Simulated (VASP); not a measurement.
# BaAlGe (P-6m2) in VASP: further runs

Runs on BaAlGe. Level: PBEsol. Tasks: single point.

Everything below comes from runs of VASP 6.6.1. Logs are shortened: lines on timing, memory, paths and dates and some standing lists are left out, and cuts for length are marked.

### Step 1. The cell of the first run

It takes space group P-6m2 (No. 187, hexagonal). The conventional cell has a = 4.353 Å, b = 4.353 Å, c = 5.228 Å, α = 90.00°, β = 90.00°, γ = 120.00°. Ba (site symmetry -6m2) has 6 Al at 3.63 Å and 6 Ge at 3.63 Å and 6 Ba at 4.35 Å within 4.8 Å. Al (site symmetry -6m2) has 3 Ge at 2.51 Å within 3.3 Å. Ge (site symmetry -6m2) has 3 Al at 2.51 Å within 3.3 Å.

### Step 2. Single point, PBEsol

File INCAR:

```
PREC     = Accurate       # precision mode
ENCUT    = 520            # plane-wave cutoff, eV
EDIFF    = 1E-7           # SCF threshold, eV
ISMEAR   = 0              # smearing method
SIGMA    = 0.1            # smearing width, eV
LREAL    = F              # projectors in reciprocal space
LASPH    = T              # aspherical terms in the spheres
NELM     = 80             # most SCF steps
ALGO     = Normal         # electronic algorithm
ISIF     = 2              # what is computed and relaxed
LWAVE    = F              # write WAVECAR
LCHARG   = F              # write CHGCAR
GGA      = PS             # functional
NBANDS   = 20             # bands
```

File KPOINTS:

```
regular mesh
0
Gamma
  6 6 4
```

File POSCAR:

```
BaAlGe
1.0
    4.3526167746      0.0000000000      0.0000000000
   -2.1763083873      3.7694766997      0.0000000000
    0.0000000000      0.0000000000      5.2277673000
Ba Al Ge
1 1 1
Direct
    0.0000000000      0.0000000000      0.0000000000
    0.6666666700      0.3333333300      0.5000000000
    0.3333333300      0.6666666700      0.5000000000
```

Potentials or basis: VASP PAW PBE potentials, release 64 (Ba_sv, Al, Ge_d).

Launch:

```bash
$ cat potpaw_PBE.64/Ba_sv/POTCAR potpaw_PBE.64/Al/POTCAR potpaw_PBE.64/Ge_d/POTCAR > POTCAR
$ mpirun -np 1 vasp_std > vasp.out
```

OUTCAR:

```text
PREC = Accurate
   ENCUT = 520
   EDIFF = 1E-7
   ISMEAR = 0
   LREAL = F
   LASPH = T
   NELM = 80
   ISIF = 2
   GGA = PS

 ion  position               nearest neighbor table
   1  0.000  0.000  0.000-   2 3.63   3 3.63   2 3.63   3 3.63   3 3.63   3 3.63   2 3.63   2 3.63
                             2 3.63   2 3.63   3 3.63   3 3.63
   2  0.667  0.333  0.500-   3 2.51   3 2.51   3 2.51   1 3.63   1 3.63   1 3.63   1 3.63   1 3.63
                             1 3.63
   3  0.333  0.667  0.500-   2 2.51   2 2.51   2 2.51   1 3.63   1 3.63   1 3.63   1 3.63   1 3.63
                             1 3.63

  LATTYP: Found a hexagonal cell.
 ALAT       =     4.3526167746
 C/A-ratio  =     1.2010630778

  Lattice vectors:

 A1 = (   4.3526167746,   0.0000000000,   0.0000000000)
 A2 = (  -2.1763083873,   3.7694766997,   0.0000000000)
 A3 = (   0.0000000000,   0.0000000000,   5.2277673000)

Analysis of symmetry for initial positions (statically):
=====================================================================
 Subroutine PRICEL returns:
 Original cell was already a primitive cell.

 Routine SETGRP: Setting up the symmetry group for a
 hexagonal supercell.

 Subroutine GETGRP returns: Found 12 space group operations
 (whereof 12 operations were pure point group operations)
 out of a pool of 24 trial point group operations.

The static configuration has the point symmetry D_3h.

Analysis of symmetry for dynamics (positions and initial velocities):
=====================================================================
 Subroutine PRICEL returns:
 Original cell was already a primitive cell.

 Routine SETGRP: Setting up the symmetry group for a
 hexagonal supercell.

 Subroutine GETGRP returns: Found 12 space group operations
 (whereof 12 operations were pure point group operations)
 out of a pool of 24 trial point group operations.

The dynamic configuration has the point symmetry D_3h.

 Subroutine INISYM returns: Found 12 space group operations
 (whereof 12 operations are pure point group operations),
 and found     1 'primitive' translations

----------------------------------------------------------------------------------------

                                     Primitive cell

  volume of cell :      85.7724

  direct lattice vectors                    reciprocal lattice vectors
     4.352616775  0.000000000  0.000000000     0.229746852  0.132644407  0.000000000
    -2.176308387  3.769476700  0.000000000     0.000000000  0.265288813  0.000000000
     0.000000000  0.000000000  5.227767300     0.000000000  0.000000000  0.191286249

  length of vectors
     4.352616775  4.352616775  5.227767300     0.265288813  0.265288813  0.191286249

  position of ions in fractional coordinates (direct lattice)
     0.000000000  0.000000000  0.000000000
     0.666666670  0.333333330  0.500000000
     0.333333330  0.666666670  0.500000000

  ion indices of the primitive-cell ions
   primitive index   ion index
                 1           1
                 2           2
                 3           3

----------------------------------------------------------------------------------------

 KPOINTS: regular mesh

Automatic generation of k-mesh.
 Grid dimensions read from file:
 generate k-points for:    6    6    4

 Generating k-lattice:

  Cartesian coordinates                     Fractional coordinates (reciprocal lattice)
     0.038291142  0.022107401  0.000000000     0.166666667 -0.000000000  0.000000000
     0.000000000  0.044214802  0.000000000     0.000000000  0.166666667  0.000000000
     0.000000000  0.000000000  0.047821562     0.000000000  0.000000000  0.250000000

  Length of vectors
     0.044214802  0.044214802  0.047821562

  Shift w.r.t. Gamma in fractional coordinates (k-lattice)
     0.000000000  0.000000000  0.000000000

 Subroutine IBZKPT returns following result:
 ===========================================

 Found     21 irreducible k-points:

 Following reciprocal coordinates:
            Coordinates               Weight
  0.000000  0.000000  0.000000      1.000000
  0.166667  0.000000  0.000000      6.000000
  0.333333  0.000000  0.000000      6.000000
  0.500000  0.000000  0.000000      3.000000
  0.166667  0.166667  0.000000      6.000000
  0.333333  0.166667  0.000000     12.000000
[... 13 lines left out ...]
  0.333333  0.166667  0.500000     12.000000
  0.333333  0.333333  0.500000      2.000000
   k-points           NKPTS =     21   k-points in BZ     NKDIM =     21   number of bands    NBANDS=     20
   number of dos      NEDOS =    301   number of ions     NIONS =      3
   total plane-waves  NPLWV =  40960
   dimension x,y,z NGX =    32 NGY =   32 NGZ =   40
   dimension x,y,z NGXF=    64 NGYF=   64 NGZF=   80
   ions per type =               1   1   1
   NGX,Y,Z   is equivalent  to a cutoff of  12.22, 12.22, 12.72 a.u.
   NGXF,Y,Z  is equivalent  to a cutoff of  24.44, 24.44, 25.44 a.u.
 SYSTEM =  unknown system
   PREC   = accura    normal or accurate (medium, high low for compatibility)
   ISTART =      0    job   : 0-new  1-cont  2-samecut
   ICHARG =      2    charge: 1-file 2-atom 10-const
   ISPIN  =      1    spin polarized calculation?
   LNONCOLLINEAR =      F non collinear calculations
   LSORBIT =      F    spin-orbit coupling
   LASPH  =      T    aspherical Exc in radial PAW
   ENCUT  =  520.0 eV  38.22 Ry    6.18 a.u.   8.09  8.09  9.72*2*pi/ulx,y,z
   NELM   =     80;   NELMIN=  2; NELMDL= -5     # of ELM steps
   EDIFF  = 0.1E-06   stopping-criterion for ELM
   LREAL  =      F    real-space projection
   EDIFFG = 0.1E-05   stopping-criterion for IOM
   NSW    =      0    number of steps for IOM
   IBRION =     -1    ionic relax: 0-MD 1-quasi-New 2-CG
   NFREE  =      0    steps in history (QN), initial steepest desc. (CG)
   ISIF   =      2    stress and relaxation
   ISYM   =      2    0-nonsym 1-usesym 2-fastsym
   POTIM  = 0.5000    time-step for ionic-motion
   TEBEG  =    0.0;   TEEND  =   0.0 temperature during run
   PSTRESS=    0.0 pullay stress
   NELECT =      27.0000    total number of electrons
   NUPDOWN=      -1.0000    fix difference up-down
   EMIN   =  10.00;   EMAX   =-10.00  energy-range for DOS
   EFERMI =   0.00;   METHOD = LEGACY
   ISMEAR =     0;   SIGMA  =   0.10  broadening in eV -4-tet -1-fermi 0-gaus
   EFERMI_NEDOS =   21; number of points for ismear=-14 and -15
   IALGO  =     38    algorithm
   IMIX   =      4    mixing-type and parameters
     AMIX     =   0.40;   BMIX     =  1.00
     AMIX_MAG =   1.60;   BMIX_MAG =  1.00
  volume/ion in A,a.u.               =      28.59       192.94
  Fermi-wavevector in a.u.,A,eV,Ry     =   1.113645  2.104484 16.874021  1.240206
  Thomas-Fermi vector in A             =   2.250232
   LORBIT       =      0    0 simple, 1 ext, 2 COOP (PROOUT), +10 PAW based schemes
   GGA     = PS    functional components
   LHFCALC =     F    Hartree Fock is set to
   AEXX    =    0.0000 exact exchange contribution
   IVDW    =     0    specifies the selected vdW correction
   LEPSILON=     F    determine dielectric tensor
   LRPA    =     F    only Hartree local field effects (RPA)
 non-spin polarized calculation
 Gauss-broadening in eV      SIGMA  =   0.10
  energy-cutoff  :      520.00
  volume of cell :       85.77
 maximum number of plane-waves:      2332
   NGX = 17   NGY = 17   NGZ = 19

 number of electron      27.0000020 magnetization

 Free energy of the ion-electron system (eV)
  ---------------------------------------------------
  ext. energy  EPLUGINS =         0.00000000
  ---------------------------------------------------
  free energy    TOTEN  =       -12.63066836 eV

  energy without entropy =      -12.61874772  energy(sigma->0) =      -12.62470804

 E-fermi :   3.8395     XC(G=0):  -9.3460

 val. band max:        3.8062565596   @ k =   0.3333   0.0000   0.2500
 cond. band min:       3.8748741634   @ k =   0.3333   0.0000   0.5000
 fundamental gap:      0.0686176038
 Fermi energy:         3.8395129447

 k-point     1 :       0.0000    0.0000    0.0000
  band No.  band energies     occupation
      1     -23.9337      2.00000
      2     -20.1669      2.00000
      3     -20.1669      2.00000
      4     -20.1511      2.00000
      5     -20.1415      2.00000
      6     -20.1415      2.00000
[... 12 lines left out ...]
     19       7.8080      0.00000
     20       7.8157      0.00000

 k-point     2 :       0.1667    0.0000    0.0000
  band No.  band energies     occupation
      1     -23.9234      2.00000
      2     -20.1670      2.00000
      3     -20.1662      2.00000
      4     -20.1506      2.00000
      5     -20.1419      2.00000
      6     -20.1416      2.00000
[... 12 lines left out ...]
     19       7.4291      0.00000
     20       7.5446      0.00000

 k-point     3 :       0.3333    0.0000    0.0000
  band No.  band energies     occupation
      1     -23.9026      2.00000
      2     -20.1673      2.00000
      3     -20.1647      2.00000
      4     -20.1496      2.00000
      5     -20.1425      2.00000
      6     -20.1418      2.00000
[... 12 lines left out ...]
     19       8.1771      0.00000
     20       9.3496      0.00000

 k-point     4 :       0.5000    0.0000    0.0000
  band No.  band energies     occupation
      1     -23.8921      2.00000
      2     -20.1674      2.00000
      3     -20.1640      2.00000
      4     -20.1491      2.00000
      5     -20.1428      2.00000
      6     -20.1419      2.00000
[... 360 lines left out ...]
 k-point    20 :       0.3333    0.1667    0.5000
  band No.  band energies     occupation
      1     -23.8900      2.00000
      2     -20.1670      2.00000
      3     -20.1646      2.00000
      4     -20.1489      2.00000
      5     -20.1423      2.00000
      6     -20.1417      2.00000
[... 12 lines left out ...]
     19       8.4646      0.00000
     20       9.5473      0.00000

 k-point    21 :       0.3333    0.3333    0.5000
  band No.  band energies     occupation
      1     -23.8849      2.00000
      2     -20.1660      2.00000
      3     -20.1652      2.00000
      4     -20.1487      2.00000
      5     -20.1425      2.00000
      6     -20.1416      2.00000
[... 12 lines left out ...]
     19       8.7017      0.00000
     20       8.7371      0.00000

------------------------ aborting loop because EDIFF is reached ----------------------------------------

  FORCE on cell =-STRESS in cart. coord.  units (eV):
  Direction    XX          YY          ZZ          XY          YZ          ZX
  --------------------------------------------------------------------------------------
  -------------------------------------------------------------------------------------
  Total       -0.5484619     -0.5484619     -1.1493977      0.0000000      0.0000000      0.0000000
  in kB      -10.2449374    -10.2449374    -21.4700559      0.0000000      0.0000000      0.0000000
  external PRESSURE =     -13.9866435 kB  Pullay stress =       0.0000000 kB

 VOLUME and BASIS-vectors are now :
 -----------------------------------------------------------------------------
  energy-cutoff  :      520.00
  volume of cell :       85.77
      direct lattice vectors                 reciprocal lattice vectors
     4.352616775  0.000000000  0.000000000     0.229746852  0.132644407  0.000000000
    -2.176308387  3.769476700  0.000000000     0.000000000  0.265288813  0.000000000
     0.000000000  0.000000000  5.227767300     0.000000000  0.000000000  0.191286249

 POSITION                                       TOTAL-FORCE (eV/Angst)
 -----------------------------------------------------------------------------------
      0.00000      0.00000      0.00000        -0.000000      0.000000      0.000000
      2.17631      1.25649      2.61388        -0.000000     -0.000000      0.000000
     -0.00000      2.51298      2.61388         0.000000     -0.000000      0.000000
 -----------------------------------------------------------------------------------
    total drift:                                0.000015     -0.000009     -0.000000

  FREE ENERGIE OF THE ION-ELECTRON SYSTEM (eV)
  ---------------------------------------------------
  free  energy   TOTEN  =       -12.6306683571 eV

  energy  without entropy=      -12.6187477162  energy(sigma->0) =      -12.62470804
```

Wall time 16 s (1 thread of Intel Xeon 6975P-C (Granite Rapids), shared host); peak memory 0.21 GiB.

What came out:

| Property | Result |
| --- | --- |
| Free energy | -12.6307 eV |
| Pressure | -1.4 GPa |

Levels at points of the mesh, in eV from the Fermi level:
```
           k point  band 12  band 13  band 14  band 15  band 16  band 17
(0.00, 0.00, 0.00)    -0.98    -0.98    -0.52     0.43     2.94     2.94
(0.50, 0.00, 0.00)    -1.72    -1.63    -0.42     1.48     2.21     2.85
(0.00, 0.00, 0.50)    -0.70    -0.70     0.64     1.69     1.69     2.13
(0.50, 0.00, 0.50)    -2.18    -1.33    -0.46     1.08     3.21     4.11
```

Caveat: the PAW data sets were made with another functional, which shifts forces and pressure a little; spin-orbit coupling is left out, which moves the levels of the heavy elements.

### Step 3. Single point, PBEsol

File INCAR:

```
SYSTEM = BaAlGe
PREC = Accurate ; ENCUT = 520
EDIFF = 1E-6 ; ISMEAR = 0
SIGMA = 0.1 ; LREAL = .FALSE.
LASPH = .TRUE. ; NELM = 100
ALGO = Fast ; ISIF = 2
LWAVE = .FALSE. ; LCHARG = .FALSE.
GGA = PS ; NBANDS = 20
```

File KPOINTS:

```
regular mesh
0
G
  12 12 8
  0 0 0
```

POSCAR is that of step 2.

Potentials or basis: VASP PAW PBE potentials, release 64 (Ba_sv, Al, Ge_d).

Launch:

```bash
$ cat potpaw_PBE.64/Ba_sv/POTCAR potpaw_PBE.64/Al/POTCAR potpaw_PBE.64/Ge_d/POTCAR > POTCAR
$ mpirun -np 1 vasp_std > vasp.out
```

OUTCAR:

```text
SYSTEM = BaAlGe
   PREC = Accurate
   ENCUT = 520
   EDIFF = 1E-6
   ISMEAR = 0
   LREAL = .FALSE.
   LASPH = .TRUE.
   NELM = 100
   ISIF = 2
   GGA = PS

 ion  position               nearest neighbor table
   1  0.000  0.000  0.000-   2 3.63   3 3.63   2 3.63   3 3.63   3 3.63   3 3.63   2 3.63   2 3.63
                             2 3.63   2 3.63   3 3.63   3 3.63
   2  0.667  0.333  0.500-   3 2.51   3 2.51   3 2.51   1 3.63   1 3.63   1 3.63   1 3.63   1 3.63
                             1 3.63
   3  0.333  0.667  0.500-   2 2.51   2 2.51   2 2.51   1 3.63   1 3.63   1 3.63   1 3.63   1 3.63
                             1 3.63

  LATTYP: Found a hexagonal cell.
[... 751 lines left out ...]
  --------------------------------------------------------------------------------------
  -------------------------------------------------------------------------------------
  Total       -0.5422328     -0.5422328     -1.0606784      0.0000000      0.0000000     -0.0000000
  in kB      -10.1285810    -10.1285810    -19.8128332      0.0000000      0.0000000     -0.0000000
  external PRESSURE =     -13.3566651 kB  Pullay stress =       0.0000000 kB

 VOLUME and BASIS-vectors are now :
 -----------------------------------------------------------------------------
  energy-cutoff  :      520.00
  volume of cell :       85.77
      direct lattice vectors                 reciprocal lattice vectors
     4.352616775  0.000000000  0.000000000     0.229746852  0.132644407  0.000000000
    -2.176308387  3.769476700  0.000000000     0.000000000  0.265288813  0.000000000
     0.000000000  0.000000000  5.227767300     0.000000000  0.000000000  0.191286249

 POSITION                                       TOTAL-FORCE (eV/Angst)
 -----------------------------------------------------------------------------------
      0.00000      0.00000      0.00000         0.000000     -0.000000      0.000000
      2.17631      1.25649      2.61388         0.000000     -0.000000      0.000000
     -0.00000      2.51298      2.61388        -0.000000      0.000000      0.000000
 -----------------------------------------------------------------------------------
    total drift:                                0.000015     -0.000009     -0.000000

  FREE ENERGIE OF THE ION-ELECTRON SYSTEM (eV)
  ---------------------------------------------------
  free  energy   TOTEN  =       -12.6267647007 eV

  energy  without entropy=      -12.6200347897  energy(sigma->0) =      -12.62339975
```

OSZICAR:

```text
N       E                     dE             d eps       ncg     rms          rms(c)
DAV:   1     0.203408630515E+03    0.20341E+03   -0.12662E+04  4524   0.213E+03
DAV:   2     0.116683922465E+02   -0.19174E+03   -0.18406E+03  4184   0.537E+02
DAV:   3    -0.117990115099E+02   -0.23467E+02   -0.23212E+02  4408   0.120E+02
[... 19 lines left out ...]
RMM:  23    -0.126267606796E+02   -0.18086E-05   -0.21163E-05  3584   0.132E-02    0.594E-03
RMM:  24    -0.126267620578E+02   -0.13782E-05   -0.15209E-05  3476   0.124E-02    0.636E-03
RMM:  25    -0.126267631996E+02   -0.11418E-05   -0.13428E-05  3374   0.122E-02    0.650E-03
RMM:  26    -0.126267640289E+02   -0.82929E-06   -0.10096E-05  3271   0.108E-02    0.678E-03
RMM:  27    -0.126267647007E+02   -0.67175E-06   -0.77892E-06  3201   0.946E-03
   1 F= -.12626765E+02 E0= -.12623400E+02  d E =-.672991E-02
```

It took 2.3 min on 1 thread of Intel Xeon 6975P-C (Granite Rapids), shared host; peak memory 0.32 GiB.

What came out:

* Free energy: -12.6268 eV
* Pressure: -1.3 GPa

Stress tensor (GPa, compression positive):
```
-1.01  0.00  0.00
 0.00 -1.01  0.00
 0.00  0.00 -1.98
```

Caveat: the PAW data sets were made with another functional, which shifts forces and pressure a little; spin-orbit coupling is left out, which moves the levels of the heavy elements.

### Step 4. Single point, PBEsol

File INCAR:

```
SYSTEM = BaAlGe
PREC     = Accurate       ! precision mode
ENCUT    = 520            ! plane-wave cutoff, eV
EDIFF    = 1E-6           ! SCF threshold, eV
ISMEAR   = 0              ! smearing method
SIGMA    = 0.1            ! smearing width, eV
LREAL    = .False.        ! projectors in reciprocal space
LASPH    = .True.         ! aspherical terms in the spheres
NELM     = 60             ! most SCF steps
ALGO     = Fast           ! electronic algorithm
ISIF     = 2              ! what is computed and relaxed
LWAVE    = .False.        ! write WAVECAR
LCHARG   = .False.        ! write CHGCAR
GGA      = PS             ! functional
NBANDS   = 20             ! bands
```

File KPOINTS:

```
Automatic mesh
0
Gamma
  12 12 8
  0 0 0
```

File POSCAR:

```
BaAlGe
1.0
    4.3526167746      0.0000000000      0.0000000000
   -2.1763083873      3.7694766997      0.0000000000
    0.0000000000      0.0000000000      5.2277673000
Ba Al Ge
1 1 1
Direct
    0.0000000000      0.0000000000      0.0000000000
    0.6666666667      0.3333333333      0.5000000000
    0.3333333333      0.6666666667      0.5000000000
```

Launch:

```bash
$ cat potpaw_PBE.64/Ba_sv/POTCAR potpaw_PBE.64/Al/POTCAR potpaw_PBE.64/Ge_d/POTCAR > POTCAR
$ mpirun -np 1 vasp_std > vasp.out
```

Run time: 2.3 min. Hardware: 1 thread of Intel Xeon 6975P-C (Granite Rapids), shared host; peak memory 0.33 GiB.

Results (log left out):

```
Free energy : -12.6268 eV
Pressure    : -1.3 GPa
```

Stress tensor (GPa, compression positive):
```
-1.01  0.00  0.00
 0.00 -1.01  0.00
 0.00  0.00 -1.98
```

Levels at points of the mesh, in eV from the Fermi level:
```tsv
k point	band 10	band 11	band 12	band 13	band 14	band 15	band 16	band 17	band 18	band 19
(0.00, 0.00, 0.00)	-9.84	-1.45	-1.10	-1.10	-0.63	0.32	2.82	2.82	3.86	3.87
(0.50, 0.00, 0.00)	-8.35	-5.63	-1.84	-1.74	-0.53	1.37	2.10	2.74	3.86	5.27
(0.00, 0.00, 0.50)	-9.13	-3.51	-0.82	-0.82	0.53	1.58	1.58	2.02	2.22	2.22
(0.50, 0.00, 0.50)	-8.57	-5.27	-2.30	-1.43	-0.56	0.96	3.10	4.00	5.12	5.57
```

Caveat: the PAW data sets were made with another functional, which shifts forces and pressure a little; spin-orbit coupling is left out, which moves the levels of the heavy elements.
